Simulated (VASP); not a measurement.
# La3Mg (P1) in VASP: further runs, part 2 of 2

VASP 6.6.1. The steps go on from the part before.

**5. Single point, r2SCAN**

Contents of POSCAR:

```
La3Mg
1.0
    5.1390950000      0.0000000000      0.0000000000
    0.0000000000      5.1390950000      0.0000000000
    0.0000000000      0.0000000000      5.1390950000
La Mg
3 1
Direct
    0.5027465960      0.4989454019     -0.0010781809
    0.5013743549     -0.0039571371      0.5007245801
    0.0027635641      0.4967986768      0.4968763188
    0.0022646658     -0.0021930967      0.0005374261
```

Contents of INCAR.step1:

```
ALGO = Normal
EDIFF = 1E-4
ENCUT = 520
GGA = PE
ISMEAR = -1
LASPH = True
LCHARG = False
LREAL = False
LWAVE = True
NBANDS = 26
NELM = 100
PREC = Accurate
SIGMA = 0.1
```

Contents of INCAR.step2:

```
ALGO = Normal
EDIFF = 1E-7
ENCUT = 520
ISIF = 2
ISMEAR = -1
ISTART = 1
LASPH = True
LCHARG = False
LMIXTAU = True
LREAL = False
LWAVE = False
METAGGA = R2SCAN
NBANDS = 26
NELM = 100
PREC = Accurate
SIGMA = 0.1
```

Contents of KPOINTS:

```
k-points
0
Gamma
  3 3 3
```

Potentials or basis: VASP PAW PBE potentials, release 64 (La, Mg).

Launch:

```sh
> cat potpaw_PBE.64/La/POTCAR potpaw_PBE.64/Mg/POTCAR > POTCAR
> cp INCAR.step1 INCAR
> mpirun -np 1 vasp_std > vasp.out
> cp INCAR.step2 INCAR
> mpirun -np 1 vasp_std > vasp.out
```

OUTCAR:

```text
EDIFF = 1E-7
   ENCUT = 520
   ISIF = 2
   ISMEAR = -1
   ISTART = 1
   LASPH = True
   LREAL = False
   METAGGA = R2SCAN
   NELM = 100
   PREC = Accurate

 ion  position               nearest neighbor table
   1  0.503  0.499  0.999-   2 3.62   3 3.63   3 3.63   4 3.63   2 3.63   4 3.63   4 3.64   2 3.64
                             4 3.64   3 3.64   3 3.64   2 3.65
   2  0.501  0.996  0.501-   1 3.62   3 3.63   1 3.63   4 3.63   4 3.63   3 3.63   3 3.64   4 3.64
                             4 3.64   1 3.64   3 3.64   1 3.65
   3  0.003  0.497  0.497-   4 3.62   4 3.62   2 3.63   1 3.63   1 3.63   2 3.63   2 3.64   1 3.64
                             1 3.64   2 3.64   4 3.64   4 3.65
   4  0.002  0.998  0.001-   3 3.62   3 3.62   1 3.63   2 3.63   2 3.63   1 3.63   1 3.64   2 3.64
                             2 3.64   1 3.64   3 3.64   3 3.65

  LATTYP: Found a simple cubic cell.
 ALAT       =     5.1390950000

  Lattice vectors:

 A1 = (   5.1390950000,   0.0000000000,   0.0000000000)
 A2 = (   0.0000000000,   5.1390950000,   0.0000000000)
 A3 = (   0.0000000000,   0.0000000000,   5.1390950000)

Analysis of symmetry for initial positions (statically):
=====================================================================
 Subroutine PRICEL returns:
 Original cell was already a primitive cell.

 Routine SETGRP: Setting up the symmetry group for a
 simple cubic supercell.

 Subroutine GETGRP returns: Found  1 space group operations
 (whereof  1 operations were pure point group operations)
 out of a pool of 48 trial point group operations.

The static configuration has the point symmetry C_1 .

Analysis of symmetry for dynamics (positions and initial velocities):
=====================================================================
 Subroutine PRICEL returns:
 Original cell was already a primitive cell.

[... 115 lines left out ...]
   ISMEAR =    -1;   SIGMA  =   0.10  broadening in eV -4-tet -1-fermi 0-gaus
   EFERMI_NEDOS =   21; number of points for ismear=-14 and -15
   IALGO  =     38    algorithm
   IMIX   =      4    mixing-type and parameters
     AMIX     =   0.40;   BMIX     =  1.00
     AMIX_MAG =   1.60;   BMIX_MAG =  1.00
  volume/ion in A,a.u.               =      33.93       228.98
  Fermi-wavevector in a.u.,A,eV,Ry     =   1.042024  1.969139 14.773384  1.085813
  Thomas-Fermi vector in A             =   2.176670
   LORBIT       =      0    0 simple, 1 ext, 2 COOP (PROOUT), +10 PAW based schemes
   METAGGA = R2SCAN    functional components
   LHFCALC =     F    Hartree Fock is set to
   AEXX    =    0.0000 exact exchange contribution
   IVDW    =     0    specifies the selected vdW correction
   LEPSILON=     F    determine dielectric tensor
   LRPA    =     F    only Hartree local field effects (RPA)
 non-spin polarized calculation
  energy-cutoff  :      520.00
  volume of cell :      135.73
 maximum number of plane-waves:      3743
 NGX is ok and might be reduce to    40
   NGX = 19   NGY = 19   NGZ = 19

 number of electron      35.0000001 magnetization

 Free energy of the ion-electron system (eV)
  ---------------------------------------------------
  ext. energy  EPLUGINS =         0.00000000
  ---------------------------------------------------
  free energy    TOTEN  =       -93.67231981 eV

  energy without entropy =      -93.55073555  energy(sigma->0) =      -93.61152768

 E-fermi :   6.8252     XC(G=0):  -9.9685

 val. band max:        6.4179989699   @ k =   0.0000   0.3333   0.0000
 cond. band min:       6.8425697741   @ k =   0.0000   0.0000   0.3333
 fundamental gap:      0.4245708042
 Fermi energy:         6.8251664765

 k-point     1 :       0.0000    0.0000    0.0000
  band No.  band energies     occupation
      1     -27.2822      2.00000
      2     -26.9900      2.00000
      3     -26.9898      2.00000
      4     -11.0479      2.00000
      5     -11.0476      2.00000
      6     -11.0474      2.00000
[... 395 lines left out ...]
     25       8.8465      0.00000
     26       8.8519      0.00000

------------------------ aborting loop because EDIFF is reached ----------------------------------------

  FORCE on cell =-STRESS in cart. coord.  units (eV):
  Direction    XX          YY          ZZ          XY          YZ          ZX
  --------------------------------------------------------------------------------------
  -------------------------------------------------------------------------------------
  Total       -0.0201330     -0.0182399     -0.0191248      0.0000595     -0.0005479      0.0003030
  in kB       -0.2376613     -0.2153150     -0.2257598      0.0007027     -0.0064672      0.0035766
  external PRESSURE =      -0.2262454 kB  Pullay stress =       0.0000000 kB

 VOLUME and BASIS-vectors are now :
 -----------------------------------------------------------------------------
  energy-cutoff  :      520.00
  volume of cell :      135.73
      direct lattice vectors                 reciprocal lattice vectors
     5.139095000  0.000000000  0.000000000     0.194586790  0.000000000  0.000000000
     0.000000000  5.139095000  0.000000000     0.000000000  0.194586790  0.000000000
     0.000000000  0.000000000  5.139095000     0.000000000  0.000000000  0.194586790

 POSITION                                       TOTAL-FORCE (eV/Angst)
 -----------------------------------------------------------------------------------
      2.58366      2.56413      5.13355        -0.000705     -0.017146      0.001550
      2.57661      5.11876      2.57327         0.009802      0.019684     -0.004865
      0.01420      2.55310      2.55349        -0.007639     -0.000397      0.025441
      0.01164      5.12782      0.00276        -0.001457     -0.002142     -0.022126
 -----------------------------------------------------------------------------------
    total drift:                               -0.000920      0.000800      0.000083

  FREE ENERGIE OF THE ION-ELECTRON SYSTEM (eV)
  ---------------------------------------------------
  free  energy   TOTEN  =       -93.6723198113 eV

  energy  without entropy=      -93.5507355530  energy(sigma->0) =      -93.61152768
```

OSZICAR.step1:

```text
N       E                     dE             d eps       ncg     rms          rms(c)
DAV:   1     0.439352589356E+03    0.43935E+03   -0.12255E+04   728   0.174E+03
DAV:   2     0.555045932323E+02   -0.38385E+03   -0.37639E+03  1136   0.338E+02
DAV:   3    -0.863186601864E+01   -0.64136E+02   -0.62762E+02  1154   0.181E+02
DAV:   4    -0.155323333983E+02   -0.69005E+01   -0.64429E+01  1454   0.631E+01
DAV:   5    -0.165688331052E+02   -0.10365E+01   -0.10205E+01  1432   0.228E+01    0.449E+00
DAV:   6    -0.164025134920E+02    0.16632E+00   -0.19222E+00  1376   0.955E+00    0.236E+00
DAV:   7    -0.163949071342E+02    0.76064E-02   -0.36430E-01  1400   0.429E+00    0.895E-01
DAV:   8    -0.164030980269E+02   -0.81909E-02   -0.79358E-02  1392   0.230E+00    0.196E-01
DAV:   9    -0.164039136877E+02   -0.81566E-03   -0.69961E-03  1424   0.736E-01    0.135E-01
DAV:  10    -0.164043249838E+02   -0.41130E-03   -0.16812E-03  1448   0.320E-01    0.232E-02
DAV:  11    -0.164043154085E+02    0.95753E-05   -0.54012E-05   808   0.930E-02
   1 F= -.16404315E+02 E0= -.16331795E+02  d E =-.145041E+00
```

Wall time 5.5 min (1 thread of Intel Xeon 6975P-C, shared host); peak memory 0.29 GiB.

Results:

```
Free energy            : -93.6723 eV
Pressure               : 0.0 GPa
Largest force          : 0.027 eV/Å
Band gap on the k mesh : zero (an odd number of electrons leaves a band half filled)
```

Forces in eV/Å, atoms in the order of the input:
```
La  -0.001 -0.017  0.002
La   0.010  0.020 -0.005
La  -0.008  0.000  0.025
Mg  -0.001 -0.002 -0.022
```

Caveat: the k points lie up to 0.41 Å⁻¹ apart, so energies, pressures and gaps hold an error of the mesh; the PAW data sets were made with another functional, which shifts forces and pressure a little; spin-orbit coupling is left out, which moves the levels of the heavy elements.

**6. Single point, r2SCAN**

Contents of POSCAR:

```
La3Mg
1.0
    5.1390950000      0.0000000000      0.0000000000
    0.0000000000      5.1390950000      0.0000000000
    0.0000000000      0.0000000000      5.1390950000
La Mg
3 1
Direct
    0.5029759631      0.4985522729     -0.0014162758
    0.5017513254     -0.0038075085      0.5010546768
    0.0025464221      0.4966651561      0.4976342198
    0.0018754742     -0.0018161029     -0.0002124758
```

Contents of INCAR.step1:

```
SYSTEM = La3Mg
PREC     = Accurate       ! precision mode
ENCUT    = 520            ! plane-wave cutoff, eV
ISMEAR   = -1             ! smearing method
SIGMA    = 0.1            ! smearing width, eV
LREAL    = .FALSE.        ! projectors in reciprocal space
LASPH    = .TRUE.         ! aspherical terms in the spheres
NELM     = 60             ! most SCF steps
NBANDS   = 26             ! bands
GGA      = PE             ! functional
ALGO     = Normal         ! electronic algorithm
EDIFF    = 1E-4           ! SCF threshold, eV
LWAVE    = .TRUE.         ! write WAVECAR
LCHARG   = .FALSE.        ! write CHGCAR
```

Contents of INCAR.step2:

```
SYSTEM = La3Mg
PREC     = Accurate       ! precision mode
ENCUT    = 520            ! plane-wave cutoff, eV
EDIFF    = 1E-6           ! SCF threshold, eV
ISMEAR   = -1             ! smearing method
SIGMA    = 0.1            ! smearing width, eV
LREAL    = .FALSE.        ! projectors in reciprocal space
LASPH    = .TRUE.         ! aspherical terms in the spheres
NELM     = 60             ! most SCF steps
ALGO     = Normal         ! electronic algorithm
ISIF     = 2              ! what is computed and relaxed
LWAVE    = .FALSE.        ! write WAVECAR
LCHARG   = .FALSE.        ! write CHGCAR
METAGGA  = R2SCAN         ! meta-GGA
LMIXTAU  = .TRUE.       
NBANDS   = 26             ! bands
ISTART   = 1
```

Contents of KPOINTS:

```
regular mesh
0
G
  3 3 3
  0 0 0
```

Potentials or basis: VASP PAW PBE potentials, release 64 (La, Mg).

Launch:

```sh
> cat potpaw_PBE.64/La/POTCAR potpaw_PBE.64/Mg/POTCAR > POTCAR
> cp INCAR.step1 INCAR
> mpirun -np 1 vasp_std > vasp.out
> cp INCAR.step2 INCAR
> mpirun -np 1 vasp_std > vasp.out
```

Run time: 4.3 min. Hardware: 1 thread of Intel Xeon 6975P-C, shared host; peak memory 0.29 GiB.

It converged, with:

```yaml
Free_energy: -93.6725 eV
Pressure: 0.0 GPa
Largest_force: 0.022 eV/Å
Band_gap_on_the_k_mesh: zero (an odd number of electrons leaves a band half filled)
```

Forces on the atoms (eV/Å):
```
La  -0.006 -0.011  0.009
La   0.003  0.016 -0.015
La  -0.003  0.004  0.013
Mg   0.007 -0.010 -0.007
```

Levels at points of the mesh, in eV from the Fermi level:
```tsv
k point	band 13	band 14	band 15	band 16	band 17	band 18	band 19	band 20	band 21	band 22
(0.00, 0.00, 0.00)	-4.28	-2.65	-0.94	-0.94	-0.83	-0.83	-0.83	1.48	1.48	1.48
```

Caveat: the k points lie up to 0.41 Å⁻¹ apart, so energies, pressures and gaps hold an error of the mesh; the PAW data sets were made with another functional, which shifts forces and pressure a little; spin-orbit coupling is left out, which moves the levels of the heavy elements.

**7. The runs side by side**

```csv
cell,gap on the mesh (eV),pressure (GPa),largest force (eV/Å)
"as given, atoms moved by up to 0.04 Å",none,0.0,0.09
"as given, atoms moved by up to 0.01 Å",none,0.0,0.05
as given,none,0.0,0.02
```

Alike in all rows: task single point; level r2SCAN; potentials or basis VASP PAW PBE potentials, release 64 (La, Mg); no spin polarisation; k mesh 3 × 3 × 3; cutoff (eV) 520; smearing fermi-dirac 0.1 eV.

Caveats: all runs use coarse meshes; the PAW data sets were made with another functional, which shifts forces and pressure a little; spin-orbit coupling is left out, which moves the levels of the heavy elements.

Absolute energies hang on the potentials; compare differences alone.
